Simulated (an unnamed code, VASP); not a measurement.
# One calculation of HfMoC2, two programs

```xyz
4
Lattice="3.1914 0.0000 0.0000 0.0000 3.1914 0.0000 0.0000 0.0000 4.4852" Properties=species:S:1:pos:R:3 pbc="T T T"
Hf   -0.0278    0.0038   -0.0421
Mo    1.6183    1.5907    2.2672
C     1.5645    1.5231    0.0454
C     0.0362   -0.0202    2.2248
```

Change from the starting cell: atoms moved at random, drawn with an rms of 0.05 Å.

Alike in both runs: task single point; functional PBEsol; k mesh 8 × 8 × 6; occupations fermi-dirac, width 0.05 eV; no spin polarisation.

|  | VASP | unnamed code |
| --- | --- | --- |
| version | VASP 6.6.1 | unnamed code |
| potentials or method | VASP PAW PBE potentials, release 64 (Hf_pv, Mo_sv, C), cutoff 520 eV | all-electron LAPW, scalar-relativistic |

The unnamed code gave:

* gap on the k mesh at the Fermi level (eV): none
* pressure (GPa): -8.3
* largest component of the traceless stress (GPa): 2.76
* rms of the force components (eV/Å): 0.535

Estimate VASP's values.

gap on the k mesh at the Fermi level (eV): none; pressure (GPa): -8.3; largest component of the traceless stress (GPa): 2.73; rms of the force components (eV/Å): 0.535.

Atom by atom the forces differ by 0.003 eV/Å (rms over components). A gap of «none» marks a metal or a gap that the smearing closes. The unnamed code ran all-electron here, so the differences hold the error of VASP's frozen core and of both bases.

Caveats: the PAW data sets were made with another functional, which shifts forces and pressure a little (VASP). Spin-orbit coupling is left out, which matters for the levels of Hf.

Cost of the runs:

|  | VASP | unnamed code |
| --- | --- | --- |
| wall time | not given | 186 s |
| run on | 1 core | 2 threads |
| processor | Intel Xeon Platinum 8259CL (Skylake/Cascade Lake) | Arm Neoverse V2 |
| launch command | `mpirun -np 1 vasp_std > vasp.out` | `dft run input.yaml --threads 2 --pin off --max-ram 8192MiB --backend cpu --events-out ev --progress --plain --runs-dir out` |

Each time is that of a single run on a shared host, so it is rough. A run may also have computed things that aren't shown. The unnamed code was a development build.
